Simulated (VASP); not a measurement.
# Y2Pb5 (a cell with a defect) in VASP: notebook

The runs below take Y2Pb5 (a cell with a defect) through single point, with PBE.

Everything below comes from runs of VASP 6.6.1. Logs are shortened: lines on timing, memory, paths and dates and some standing lists are left out, and cuts for length are marked.

## 1. The crystal as given

The cell holds a defect, 7 atoms: a = 4.844 Å, b = 4.844 Å, c = 9.688 Å, α = 90.00°, β = 90.00°, γ = 90.00°.

## 2. Single point, PBE

Input file INCAR:

```
  PREC = Accurate
  ENCUT = 520
  EDIFF = 1E-6
  ISMEAR = 1
  SIGMA = 0.15
  LREAL = False
  LASPH = True
  NELM = 100
  ALGO = Fast
  ISIF = 2
  LWAVE = False
  LCHARG = False
  GGA = PE
  NBANDS = 55
```

Input file KPOINTS:

```
regular mesh
0
Gamma
  3 3 2
```

Input file POSCAR:

```
Y2Pb5
1.0
    4.8438790000      0.0000000000      0.0000000000
    0.0000000000      4.8438790000      0.0000000000
    0.0000000000      0.0000000000      9.6877580000
Y Pb
2 5
Direct
   -0.0004709036     -0.0027610103     -0.0067454204
   -0.0004882451     -0.0027566750      0.5047291644
   -0.0004729680      0.4974220041      0.2489931107
    0.4995488120     -0.0024156260      0.2490240776
    0.4995331221      0.4972911173     -0.0191231036
   -0.0004884515      0.4971342183      0.7489676146
    0.4994914200      0.4972855433      0.5172259670
```

Potentials or basis: VASP PAW PBE potentials, release 64 (Y_sv, Pb_d).

Started as:

```bash
$ cat potpaw_PBE.64/Y_sv/POTCAR potpaw_PBE.64/Pb_d/POTCAR > POTCAR
$ mpirun -np 1 vasp_std > vasp.out
```

OUTCAR:

```text
PREC = Accurate
   ENCUT = 520
   EDIFF = 1E-6
   ISMEAR = 1
   LREAL = False
   LASPH = True
   NELM = 100
   ISIF = 2
   GGA = PE

 ion  position               nearest neighbor table
   1  1.000  0.997  0.993-   6 3.39   6 3.39   5 3.43   5 3.43   5 3.43   5 3.43   3 3.46   4 3.46
                             4 3.46   3 3.47
   2  1.000  0.997  0.505-   6 3.39   6 3.39   7 3.43   7 3.43   7 3.43   7 3.43   3 3.46   4 3.46
                             4 3.46   3 3.47
   3  1.000  0.497  0.249-   4 3.42   4 3.42   4 3.43   4 3.43   2 3.46   1 3.46   2 3.47   1 3.47
                             5 3.55   5 3.55   7 3.55   7 3.55
   4  0.500  0.998  0.249-   3 3.42   3 3.42   3 3.43   3 3.43   2 3.46   2 3.46   1 3.46   1 3.46
                             5 3.55   7 3.55   5 3.55   7 3.55
   5  0.500  0.497  0.981-   6 3.30   6 3.30   1 3.43   1 3.43   1 3.43   1 3.43   4 3.55   3 3.55
                             3 3.55   4 3.55
   6  1.000  0.497  0.749-   7 3.30   7 3.30   5 3.30   5 3.30   2 3.39   1 3.39   2 3.39   1 3.39

   7  0.499  0.497  0.517-   6 3.30   6 3.30   2 3.43   2 3.43   2 3.43   2 3.43   4 3.55   3 3.55
                             3 3.55   4 3.55

  LATTYP: Found a simple tetragonal cell.
 ALAT       =     4.8438790000
 C/A-ratio  =     2.0000000000

  Lattice vectors:

 A1 = (   4.8438790000,   0.0000000000,   0.0000000000)
 A2 = (   0.0000000000,   4.8438790000,   0.0000000000)
 A3 = (   0.0000000000,   0.0000000000,   9.6877580000)

Analysis of symmetry for initial positions (statically):
=====================================================================
 Subroutine PRICEL returns:
 Original cell was already a primitive cell.

 Routine SETGRP: Setting up the symmetry group for a
 simple tetragonal supercell.

 Subroutine GETGRP returns: Found  1 space group operations
 (whereof  1 operations were pure point group operations)
 out of a pool of 16 trial point group operations.

The static configuration has the point symmetry C_1 .

Analysis of symmetry for dynamics (positions and initial velocities):
=====================================================================
 Subroutine PRICEL returns:
 Original cell was already a primitive cell.

 Routine SETGRP: Setting up the symmetry group for a
 simple tetragonal supercell.

 Subroutine GETGRP returns: Found  1 space group operations
 (whereof  1 operations were pure point group operations)
 out of a pool of 16 trial point group operations.

The dynamic configuration has the point symmetry C_1 .

 Subroutine INISYM returns: Found  1 space group operations
[... 99 lines left out ...]
   ISYM   =      2    0-nonsym 1-usesym 2-fastsym
   POTIM  = 0.5000    time-step for ionic-motion
   TEBEG  =    0.0;   TEEND  =   0.0 temperature during run
   PSTRESS=    0.0 pullay stress
   NELECT =      92.0000    total number of electrons
   NUPDOWN=      -1.0000    fix difference up-down
   EMIN   =  10.00;   EMAX   =-10.00  energy-range for DOS
   EFERMI =   0.00;   METHOD = LEGACY
   ISMEAR =     1;   SIGMA  =   0.15  broadening in eV -4-tet -1-fermi 0-gaus
   EFERMI_NEDOS =   21; number of points for ismear=-14 and -15
   IALGO  =     68    algorithm
   IMIX   =      4    mixing-type and parameters
     AMIX     =   0.40;   BMIX     =  1.00
     AMIX_MAG =   1.60;   BMIX_MAG =  1.00
  volume/ion in A,a.u.               =      32.47       219.13
  Fermi-wavevector in a.u.,A,eV,Ry     =   1.210972  2.288406 19.952312  1.466454
  Thomas-Fermi vector in A             =   2.346502
   LORBIT       =      0    0 simple, 1 ext, 2 COOP (PROOUT), +10 PAW based schemes
   GGA     = PE    functional components
   LHFCALC =     F    Hartree Fock is set to
   AEXX    =    0.0000 exact exchange contribution
   IVDW    =     0    specifies the selected vdW correction
   LEPSILON=     F    determine dielectric tensor
   LRPA    =     F    only Hartree local field effects (RPA)
 non-spin polarized calculation
 RMM-DIIS sequential band-by-band and
 Methfessel and Paxton  Order N= 1 SIGMA  =   0.15
  energy-cutoff  :      520.00
  volume of cell :      227.31
 maximum number of plane-waves:      6124
   NGX = 19   NGY = 19   NGZ = 37

 number of electron      92.0000023 magnetization

 Free energy of the ion-electron system (eV)
  ---------------------------------------------------
  ext. energy  EPLUGINS =         0.00000000
  ---------------------------------------------------
  free energy    TOTEN  =       -32.72005139 eV

  energy without entropy =      -32.72544786  energy(sigma->0) =      -32.72185021

 E-fermi :   5.6374     XC(G=0):  -9.6495

 val. band max:        5.4317636837   @ k =   0.0000   0.3333   0.0000
 cond. band min:       5.6422305887   @ k =   0.0000   0.0000   0.0000
 fundamental gap:      0.2104669049
 Fermi energy:         5.6374134945

 k-point     1 :       0.0000    0.0000    0.0000
  band No.  band energies     occupation
      1     -37.9827      2.00000
      2     -37.9820      2.00000
      3     -17.9774      2.00000
      4     -17.9595      2.00000
      5     -17.9495      2.00000
      6     -17.9487      2.00000
[... 569 lines left out ...]
     54       7.8064     -0.00000
     55       7.9501     -0.00000

------------------------ aborting loop because EDIFF is reached ----------------------------------------

  FORCE on cell =-STRESS in cart. coord.  units (eV):
  Direction    XX          YY          ZZ          XY          YZ          ZX
  --------------------------------------------------------------------------------------
  -------------------------------------------------------------------------------------
  Total       -0.6772717     -4.2102199     -4.4583797      0.0000926      0.0002469     -0.0000723
  in kB       -4.7737936    -29.6760102    -31.4251803      0.0006527      0.0017404     -0.0005099
  external PRESSURE =     -21.9583280 kB  Pullay stress =       0.0000000 kB

 VOLUME and BASIS-vectors are now :
 -----------------------------------------------------------------------------
  energy-cutoff  :      520.00
  volume of cell :      227.31
      direct lattice vectors                 reciprocal lattice vectors
     4.843879000  0.000000000  0.000000000     0.206446115  0.000000000  0.000000000
     0.000000000  4.843879000  0.000000000     0.000000000  0.206446115  0.000000000
     0.000000000  0.000000000  9.687758000     0.000000000  0.000000000  0.103223057

 POSITION                                       TOTAL-FORCE (eV/Angst)
 -----------------------------------------------------------------------------------
      4.84160      4.83051      9.62241         0.000122      0.000144     -0.004866
      4.84151      4.83053      4.88969        -0.000034      0.000062      0.005029
      4.84159      2.40945      2.41219         0.000152     -0.000144      0.000413
      2.41975      4.83218      2.41248        -0.000556     -0.001497      0.000171
      2.41968      2.40882      9.50250        -0.000152      0.000420      0.004276
      4.84151      2.40806      7.25582         0.000078      0.000533      0.001363
      2.41948      2.40879      5.01076         0.000391      0.000482     -0.006385
 -----------------------------------------------------------------------------------
    total drift:                                0.000406      0.001734      0.000574

  FREE ENERGIE OF THE ION-ELECTRON SYSTEM (eV)
  ---------------------------------------------------
  free  energy   TOTEN  =       -32.7200513870 eV

  energy  without entropy=      -32.7254478621  energy(sigma->0) =      -32.72185021
```

OSZICAR:

```text
N       E                     dE             d eps       ncg     rms          rms(c)
DAV:   1     0.112365333806E+04    0.11237E+04   -0.43595E+04  1100   0.189E+03
DAV:   2     0.942582839571E+02   -0.10294E+04   -0.10102E+04  1100   0.537E+02
DAV:   3    -0.253052983838E+02   -0.11956E+03   -0.11722E+03  1356   0.216E+02
[... 30 lines left out ...]
RMM:  34    -0.327200466980E+02   -0.23676E-05   -0.22359E-05  1043   0.809E-03    0.529E-03
RMM:  35    -0.327200483638E+02   -0.16657E-05   -0.17168E-05   962   0.619E-03    0.394E-03
RMM:  36    -0.327200496717E+02   -0.13079E-05   -0.12783E-05   769   0.512E-03    0.265E-03
RMM:  37    -0.327200506659E+02   -0.99422E-06   -0.10139E-05   753   0.457E-03    0.261E-03
RMM:  38    -0.327200513870E+02   -0.72111E-06   -0.75376E-06   661   0.380E-03
   1 F= -.32720051E+02 E0= -.32721850E+02  d E =0.539648E-02
```

stdout:

```text
POSCAR found type information on POSCAR Y Pb
 POSCAR found :  2 types and       7 ions
 scaLAPACK will be used
 LDA part: xc-table for (Slater+PW92), standard interpolation
 POSCAR, INCAR and KPOINTS ok, starting setup
 FFT: planning ... GRIDC
 FFT: planning ... GRID_SOFT
 FFT: planning ... GRID
 WAVECAR not read
 entering main loop
WARNING in EDDRMM: call to ZHEGV failed, returncode =   6  3     23
WARNING in EDDRMM: call to ZHEGV failed, returncode =   6  3     32
WARNING in EDDRMM: call to ZHEGV failed, returncode =   6  3     39
WARNING in EDDRMM: call to ZHEGV failed, returncode =   6  3      9
WARNING in EDDRMM: call to ZHEGV failed, returncode =   6  3     45
WARNING in EDDRMM: call to ZHEGV failed, returncode =   8  4     51
```

Wall time 5.3 min (1 thread of Intel Xeon Platinum 8488C (Sapphire Rapids), shared host); peak memory 0.35 GiB.

What came out:

* Free energy: -32.7201 eV
* Pressure: -2.2 GPa
* Largest force: 0.006 eV/Å
* Band gap on the k mesh: none (metal or under the smearing width)

Forces on the atoms (eV/Å):
```
Y    0.000  0.000 -0.005
Y    0.000  0.000  0.005
Pb   0.000  0.000  0.000
Pb  -0.001 -0.001  0.000
Pb   0.000  0.000  0.004
Pb   0.000  0.001  0.001
Pb   0.000  0.000 -0.006
```

Stress tensor (GPa, compression positive):
```
-0.48  0.00  0.00
 0.00 -2.97  0.00
 0.00  0.00 -3.14
```

Caveat: the k mesh is coarse (spacing up to 0.43 Å⁻¹), so the values aren't converged. The run has no spin-orbit coupling, so splittings on Pb are missing.

## 3. Single point, PBE

Input file INCAR:

```
SYSTEM = Y2Pb5
ALGO     = Fast           ! electronic algorithm
EDIFF    = 1E-6           ! SCF threshold, eV
ENCUT    = 520            ! plane-wave cutoff, eV
GGA      = PE             ! functional
ISIF     = 2              ! what is computed and relaxed
ISMEAR   = 1              ! smearing method
LASPH    = .TRUE.         ! aspherical terms in the spheres
LCHARG   = .FALSE.        ! write CHGCAR
LREAL    = .FALSE.        ! projectors in reciprocal space
LWAVE    = .FALSE.        ! write WAVECAR
NBANDS   = 55             ! bands
NELM     = 100            ! most SCF steps
PREC     = Accurate       ! precision mode
SIGMA    = 0.15           ! smearing width, eV
```

Input file KPOINTS:

```
k-points
0
G
  3 3 2
  0 0 0
```

Input file POSCAR:

```
Y2Pb5
1.0
    4.8438790000      0.0000000000      0.0000000000
    0.0000000000      4.8438790000      0.0000000000
    0.0000000000      0.0000000000      9.6877580000
Y Pb
2 5
Direct
   -0.0006325509      0.0424110511      0.0062676008
   -0.0006360605     -0.0238715707      0.4969364429
   -0.0006226415      0.5140720897      0.2440736030
    0.4993766360      0.0199106955      0.2464954224
    0.4993787004      0.6182437670     -0.0656407809
   -0.0006548471      0.4497804342      0.7457531454
    0.4993615654      0.4846429896      0.5075555149
```

Potentials or basis: VASP PAW PBE potentials, release 64 (Y_sv, Pb_d).

Started as:

```bash
$ cat potpaw_PBE.64/Y_sv/POTCAR potpaw_PBE.64/Pb_d/POTCAR > POTCAR
$ mpirun -np 1 vasp_std > vasp.out
```

It took 5.2 min on 1 thread of Intel Xeon Platinum 8488C (Sapphire Rapids), shared host; peak memory 0.35 GiB.

Results (log left out):

```
Free energy            : -32.3924 eV
Pressure               : -1.7 GPa
Largest force          : 0.584 eV/Å
Band gap on the k mesh : none (metal or under the smearing width)
```

Forces in eV/Å, atoms in the order of the input:
```
Y    0.000  0.047 -0.158
Y    0.000  0.059  0.002
Pb   0.000  0.043 -0.069
Pb   0.000  0.103 -0.069
Pb  -0.001 -0.392  0.433
Pb   0.001  0.117 -0.080
Pb   0.000  0.023 -0.058
```

Stress tensor (GPa, compression positive):
```
-0.36  0.00  0.00
 0.00 -2.28  1.21
 0.00  1.21 -2.42
```

Levels at points of the mesh, in eV from the Fermi level:
| k point | band 44 | band 45 | band 46 | band 47 | band 48 | band 49 |
| --- | --- | --- | --- | --- | --- | --- |
| (0.00, 0.00, 0.00) | -0.90 | -0.18 | 0.20 | 0.27 | 0.66 | 1.07 |
| (0.00, 0.00, 0.50) | -0.93 | -0.60 | 0.34 | 0.35 | 0.83 | 1.02 |

Caveat: the k mesh is coarse (spacing up to 0.43 Å⁻¹), so the values aren't converged.

## 4. Single point, PBE

Input file INCAR:

```
SYSTEM = Y2Pb5
PREC = Accurate ; ENCUT = 520
EDIFF = 1E-6 ; ISMEAR = 1
SIGMA = 0.15 ; LREAL = .FALSE.
LASPH = .TRUE. ; NELM = 100
ALGO = Fast ; ISIF = 2
LWAVE = .FALSE. ; LCHARG = .FALSE.
GGA = PE ; NBANDS = 55
```

Input file KPOINTS:

```
regular mesh
0
G
  3 3 2
  0 0 0
```

Input file POSCAR:

```
Y2Pb5
1.0
    4.8438790000      0.0000000000      0.0000000000
    0.0000000000      4.8438790000      0.0000000000
    0.0000000000      0.0000000000      9.6877580000
Y Pb
2 5
Direct
   -0.0008080301      0.0470191349      0.0160587207
   -0.0007958498     -0.0178466473      0.4888972247
   -0.0007714891      0.5201001098      0.2409487314
    0.4992346010      0.0174843344      0.2452583972
    0.4992701098      0.7352865338     -0.1274057424
   -0.0008427130      0.4291626608      0.7489682339
    0.4992021890      0.4979738346      0.5070848178
```

Started as:

```bash
$ cat potpaw_PBE.64/Y_sv/POTCAR potpaw_PBE.64/Pb_d/POTCAR > POTCAR
$ mpirun -np 1 vasp_std > vasp.out
```

It took 6.3 min on 1 thread of Intel Xeon Platinum 8488C (Sapphire Rapids), shared host; peak memory 0.35 GiB.

The run converged. Its results:

```
Free energy            : -32.1141 eV
Pressure               : -1.0 GPa
Largest force          : 0.032 eV/Å
Band gap on the k mesh : none (metal or under the smearing width)
```

Forces on the atoms (eV/Å):
```
Y    0.001  0.014  0.011
Y    0.000  0.032  0.004
Pb   0.000 -0.015 -0.021
Pb  -0.001  0.009  0.001
Pb  -0.003 -0.017 -0.001
Pb   0.002 -0.015  0.008
Pb   0.000 -0.009 -0.001
```

Stress tensor (GPa, compression positive):
```
-0.05  0.00  0.00
 0.00 -1.56  1.40
 0.00  1.40 -1.29
```

Levels at points of the mesh, in eV from the Fermi level:
| k point | band 44 | band 45 | band 46 | band 47 | band 48 | band 49 |
| --- | --- | --- | --- | --- | --- | --- |
| (0.00, 0.00, 0.00) | -1.27 | -0.59 | 0.21 | 0.36 | 0.55 | 1.40 |
| (0.00, 0.00, 0.50) | -0.80 | -0.31 | 0.13 | 0.16 | 0.65 | 0.80 |

Caveat: the k mesh is coarse (spacing up to 0.43 Å⁻¹), so the values aren't converged. Spin-orbit coupling is left out, which matters for the levels of Pb.

(Part 1 of 2 ends here.)
